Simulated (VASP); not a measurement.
# GaP (P1) in VASP: a series of runs

Runs on GaP. Level: PBEsol. Tasks: single point.

Program: VASP 6.6.1. These are calculated values, not measurements. Logs are shortened: lines on timing, memory, paths and dates and some standing lists are left out, and cuts for length are marked.

## Step 1: The cell of the first run

The typed cell holds 16 atoms: a = 7.734 Å, b = 7.734 Å, c = 7.734 Å, α = 60.00°, β = 60.00°, γ = 60.00°.

## Step 2: Single point, PBEsol

File INCAR:

```
PREC     = Accurate       # precision mode
ENCUT    = 400            # plane-wave cutoff, eV
EDIFF    = 1E-6           # SCF threshold, eV
ISMEAR   = -1             # smearing method
SIGMA    = 0.0517         # smearing width, eV
LREAL    = Auto         
LASPH    = True           # aspherical terms in the spheres
NELM     = 120            # most SCF steps
ALGO     = Normal         # electronic algorithm
ISIF     = 2              # what is computed and relaxed
LWAVE    = False          # write WAVECAR
LCHARG   = False          # write CHGCAR
GGA      = PS             # functional
NBANDS   = 86             # bands
GGA_COMPAT= False        
ISYM     = -1
```

File KPOINTS:

```
explicit points
4
Reciprocal
  0.25000000   0.25000000   0.25000000 2
  0.25000000   0.25000000   0.75000000 2
  0.25000000   0.75000000   0.25000000 2
  0.25000000   0.75000000   0.75000000 2
```

File POSCAR:

```
GaP
1.0
   -5.4686081064     -5.4686081064      0.0000000000
   -5.4686081064      0.0000000000     -5.4686081064
    0.0000000000     -5.4686081064     -5.4686081064
Ga P
8 8
Direct
    0.4985744904      0.4867888589      0.5166231416
   -0.0039321706      0.4967456887      0.5135093694
    0.4678902657      0.0217434670      0.5047634510
    0.0338841249     -0.0192335962      0.5217923728
    0.5142495943      0.4860916065      0.0153968795
   -0.0016126590      0.4580807312      0.0306674014
    0.5151820070     -0.0298987415     -0.0001657643
   -0.0070104676     -0.0047607178      0.0257839833
    0.1354695721      0.0877448138      0.1495435372
    0.6312029374      0.1167745956      0.1275129771
    0.1204741659      0.6073927653      0.1311461685
    0.6337136311      0.5986796706      0.1452705121
    0.1031191098      0.1428831587      0.6426103190
    0.6494147013      0.1078432553      0.6211254187
    0.1211833043      0.6071548620      0.6585169261
    0.6217658925      0.6323806593      0.6282179913
```

Potentials or basis: VASP PAW PBE potentials, release 64 (Ga_d, P).

Launch:

```sh
cat potpaw_PBE.64/Ga_d/POTCAR potpaw_PBE.64/P/POTCAR > POTCAR
mpirun -np 1 vasp_std > vasp.out
```

OUTCAR:

```text
PREC = Accurate
   ENCUT = 400
   EDIFF = 1E-6
   ISMEAR = -1
   LREAL = Auto
   LASPH = True
   NELM = 120
   ISIF = 2
   GGA = PS
   ISYM = -1

 ion  position               nearest neighbor table
   1  0.499  0.487  0.517-  12 2.35  15 2.39  14 2.40  16 2.41
   2  0.996  0.497  0.514-  13 2.24  16 2.36  15 2.41  11 2.42
   3  0.468  0.022  0.505-  13 2.31  10 2.40  14 2.45  16 2.46
   4  0.034  0.981  0.522-  13 2.25   9 2.37  15 2.37  14 2.44
   5  0.514  0.486  0.015-  12 2.29  10 2.33  16 2.45  11 2.49
   6  0.998  0.458  0.031-  12 2.31   9 2.34  11 2.36  15 2.36
[... 8 lines left out ...]
  15  0.121  0.607  0.659-   6 2.36   4 2.37   1 2.39   2 2.41
  16  0.622  0.632  0.628-   2 2.36   1 2.41   5 2.45   3 2.46

IMPORTANT INFORMATION: All symmetrisations will be switched off!
NOSYMM: (Re-)initialisation of all symmetry stuff for point group C_1.

----------------------------------------------------------------------------------------

                                     Primitive cell

  volume of cell :     327.0848

  direct lattice vectors                    reciprocal lattice vectors
    -5.468608106 -5.468608106  0.000000000    -0.091430944 -0.091430944  0.091430944
    -5.468608106  0.000000000 -5.468608106    -0.091430944  0.091430944 -0.091430944
     0.000000000 -5.468608106 -5.468608106     0.091430944 -0.091430944 -0.091430944

  length of vectors
     7.733779751  7.733779751  7.733779751     0.158363040  0.158363040  0.158363040

  position of ions in fractional coordinates (direct lattice)
     0.498574490  0.486788859  0.516623142
     0.996067829  0.496745689  0.513509369
     0.467890266  0.021743467  0.504763451
     0.033884125  0.980766404  0.521792373
     0.514249594  0.486091606  0.015396880
     0.998387341  0.458080731  0.030667401
[... 8 lines left out ...]
     0.121183304  0.607154862  0.658516926
     0.621765893  0.632380659  0.628217991

  ion indices of the primitive-cell ions
   primitive index   ion index
                 1           1
                 2           2
                 3           3
                 4           4
                 5           5
                 6           6
[... 8 lines left out ...]
                15          15
                16          16

----------------------------------------------------------------------------------------

 KPOINTS: explicit points

Read explicit list of k-points.

 Found      4 k-points:

 Following reciprocal coordinates:
            Coordinates               Weight
  0.250000  0.250000  0.250000      0.250000
  0.250000  0.250000  0.750000      0.250000
  0.250000  0.750000  0.250000      0.250000
  0.250000  0.750000  0.750000      0.250000
   k-points           NKPTS =      4   k-points in BZ     NKDIM =      4   number of bands    NBANDS=     86
   number of dos      NEDOS =    301   number of ions     NIONS =     16
   total plane-waves  NPLWV = 125000
   dimension x,y,z NGX =    50 NGY =   50 NGZ =   50
   dimension x,y,z NGXF=   100 NGYF=  100 NGZF=  100
   ions per type =               8   8
   NGX,Y,Z   is equivalent  to a cutoff of  10.75, 10.75, 10.75 a.u.
   NGXF,Y,Z  is equivalent  to a cutoff of  21.50, 21.50, 21.50 a.u.
 SYSTEM =  unknown system
   PREC   = accura    normal or accurate (medium, high low for compatibility)
   ISTART =      0    job   : 0-new  1-cont  2-samecut
   ICHARG =      2    charge: 1-file 2-atom 10-const
   ISPIN  =      1    spin polarized calculation?
   LNONCOLLINEAR =      F non collinear calculations
   LSORBIT =      F    spin-orbit coupling
   LASPH  =      T    aspherical Exc in radial PAW
   ENCUT  =  400.0 eV  29.40 Ry    5.42 a.u.  12.61 12.61 12.61*2*pi/ulx,y,z
   NELM   =    120;   NELMIN=  2; NELMDL= -5     # of ELM steps
   EDIFF  = 0.1E-05   stopping-criterion for ELM
   LREAL  =      T    real-space projection
   EDIFFG = 0.1E-04   stopping-criterion for IOM
   NSW    =      0    number of steps for IOM
   IBRION =     -1    ionic relax: 0-MD 1-quasi-New 2-CG
   NFREE  =      0    steps in history (QN), initial steepest desc. (CG)
   ISIF   =      2    stress and relaxation
   ISYM   =     -1    0-nonsym 1-usesym 2-fastsym
   POTIM  = 0.5000    time-step for ionic-motion
   TEBEG  =    0.0;   TEEND  =   0.0 temperature during run
   PSTRESS=    0.0 pullay stress
   NELECT =     144.0000    total number of electrons
   NUPDOWN=      -1.0000    fix difference up-down
   EMIN   =  10.00;   EMAX   =-10.00  energy-range for DOS
   EFERMI =   0.00;   METHOD = LEGACY
   ISMEAR =    -1;   SIGMA  =   0.05  broadening in eV -4-tet -1-fermi 0-gaus
   EFERMI_NEDOS =   21; number of points for ismear=-14 and -15
   IALGO  =     38    algorithm
   IMIX   =      4    mixing-type and parameters
     AMIX     =   0.40;   BMIX     =  1.00
     AMIX_MAG =   1.60;   BMIX_MAG =  1.00
  volume/ion in A,a.u.               =      20.44       137.95
  Fermi-wavevector in a.u.,A,eV,Ry     =   1.245400  2.353465 21.102924  1.551021
  Thomas-Fermi vector in A             =   2.379624
   LORBIT       =      0    0 simple, 1 ext, 2 COOP (PROOUT), +10 PAW based schemes
   GGA     = PS    functional components
   LHFCALC =     F    Hartree Fock is set to
   AEXX    =    0.0000 exact exchange contribution
   IVDW    =     0    specifies the selected vdW correction
   LEPSILON=     F    determine dielectric tensor
   LRPA    =     F    only Hartree local field effects (RPA)
 non-spin polarized calculation
  energy-cutoff  :      400.00
  volume of cell :      327.08
 maximum number of plane-waves:      5952
 NGX is ok and might be reduce to    50
   NGX = 25   NGY = 25   NGZ = 25

 number of electron     143.9999945 magnetization

 Free energy of the ion-electron system (eV)
  ---------------------------------------------------
  ext. energy  EPLUGINS =         0.00000000
  ---------------------------------------------------
  free energy    TOTEN  =       -78.48838475 eV

  energy without entropy =      -78.48838459  energy(sigma->0) =      -78.48838467

 E-fermi :   5.1684     XC(G=0):  -9.9856

 val. band max:        4.3618585402   @ k =   0.2500   0.2500   0.2500
 cond. band min:       5.9800089813   @ k =   0.2500   0.2500   0.2500
 fundamental gap:      1.6181504411
 Fermi energy:         5.1683922581

 k-point     1 :       0.2500    0.2500    0.2500
  band No.  band energies     occupation
      1     -10.3678      2.00000
      2     -10.3263      2.00000
      3     -10.2839      2.00000
      4     -10.2374      2.00000
      5     -10.2342      2.00000
      6     -10.2204      2.00000
[... 76 lines left out ...]
     83       7.3283      0.00000
     84       8.5885      0.00000

 k-point     2 :       0.2500    0.2500    0.7500
  band No.  band energies     occupation
      1     -10.3653      2.00000
      2     -10.3233      2.00000
      3     -10.2784      2.00000
      4     -10.2383      2.00000
      5     -10.2334      2.00000
      6     -10.2204      2.00000
[... 76 lines left out ...]
     83       8.6531      0.00000
     84       8.8136      0.00000

 k-point     3 :       0.2500    0.7500    0.2500
  band No.  band energies     occupation
      1     -10.3657      2.00000
      2     -10.3226      2.00000
      3     -10.2793      2.00000
      4     -10.2373      2.00000
      5     -10.2322      2.00000
      6     -10.2191      2.00000
[... 76 lines left out ...]
     83       8.7193      0.00000
     84       8.7932      0.00000

 k-point     4 :       0.2500    0.7500    0.7500
  band No.  band energies     occupation
      1     -10.3659      2.00000
      2     -10.3241      2.00000
      3     -10.2828      2.00000
      4     -10.2354      2.00000
      5     -10.2323      2.00000
      6     -10.2174      2.00000
[... 76 lines left out ...]
     83       8.6820      0.00000
     84       8.7986      0.00000
 [bands above 84 left out]

------------------------ aborting loop because EDIFF is reached ----------------------------------------

  FORCE on cell =-STRESS in cart. coord.  units (eV):
  Direction    XX          YY          ZZ          XY          YZ          ZX
  --------------------------------------------------------------------------------------
  -------------------------------------------------------------------------------------
  Total       -2.8543191     -3.1177511     -2.8093590     -0.7558892     -1.8832327     -0.2818274
  in kB      -13.9814658    -15.2718489    -13.7612352     -3.7026131     -9.2247405     -1.3804905
  external PRESSURE =     -14.3381833 kB  Pullay stress =       0.0000000 kB

 VOLUME and BASIS-vectors are now :
 -----------------------------------------------------------------------------
  energy-cutoff  :      400.00
  volume of cell :      327.08
      direct lattice vectors                 reciprocal lattice vectors
    -5.468608106 -5.468608106  0.000000000    -0.091430944 -0.091430944  0.091430944
    -5.468608106  0.000000000 -5.468608106    -0.091430944  0.091430944 -0.091430944
     0.000000000 -5.468608106 -5.468608106     0.091430944 -0.091430944 -0.091430944

 POSITION                                       TOTAL-FORCE (eV/Angst)
 -----------------------------------------------------------------------------------
     -5.38857     -5.55172     -5.48727         0.148135     -0.712062     -0.263388
     -8.16361     -8.25529     -5.52469        -1.082162      1.196060     -0.661262
     -2.67761     -5.31906     -2.87926        -0.639788     -1.331447      0.786434
     -5.54873     -3.03878     -8.21691         1.242411      0.992997      0.375712
     -5.47047     -2.89643     -2.74244         0.417189      1.443113      0.314076
     -7.96485     -5.62750     -2.67277        -0.664789     -0.246235     -0.045877
[... 8 lines left out ...]
     -3.98300     -4.26388     -6.92146        -0.212684      0.156710      0.596924
     -6.85844     -6.83567     -6.89372         0.394582      0.104742     -0.430556
 -----------------------------------------------------------------------------------
    total drift:                               -0.001718     -0.001251      0.000311

  FREE ENERGIE OF THE ION-ELECTRON SYSTEM (eV)
  ---------------------------------------------------
  free  energy   TOTEN  =       -78.4883847542 eV

  energy  without entropy=      -78.4883845897  energy(sigma->0) =      -78.48838467
```

It took 2.4 min on 1 thread of Intel Xeon Platinum 8488C (Sapphire Rapids), shared host; peak memory 0.35 GiB.

Results:

```yaml
Free_energy: -78.4884 eV
Pressure: -1.4 GPa
Largest_force: 1.743 eV/Å
Band_gap_on_the_k_mesh: 1.62 eV
```

Forces in eV/Å, atoms in the order of the input:
```
Ga   0.148 -0.712 -0.263
Ga  -1.082  1.196 -0.661
Ga  -0.640 -1.331  0.786
Ga   1.242  0.993  0.376
Ga   0.417  1.443  0.314
Ga  -0.665 -0.246 -0.046
Ga  -0.706  0.111 -0.339
Ga   0.625 -0.114  1.119
P   -0.734 -0.512 -0.077
P    0.973  0.475 -0.267
P   -0.663 -0.721 -0.393
P   -0.006  0.201 -0.459
P    0.433 -1.347  0.086
P    0.474  0.303 -0.343
P   -0.213  0.157  0.597
P    0.395  0.105 -0.431
```

Caveat: the atoms stand as in a frame of molecular dynamics; the PAW data sets were made with another functional, which shifts forces and pressure a little; a shifted mesh leaves out Γ, where band edges can lie. A k mesh can miss the band edges.

(Continued in part 2 of 2.)
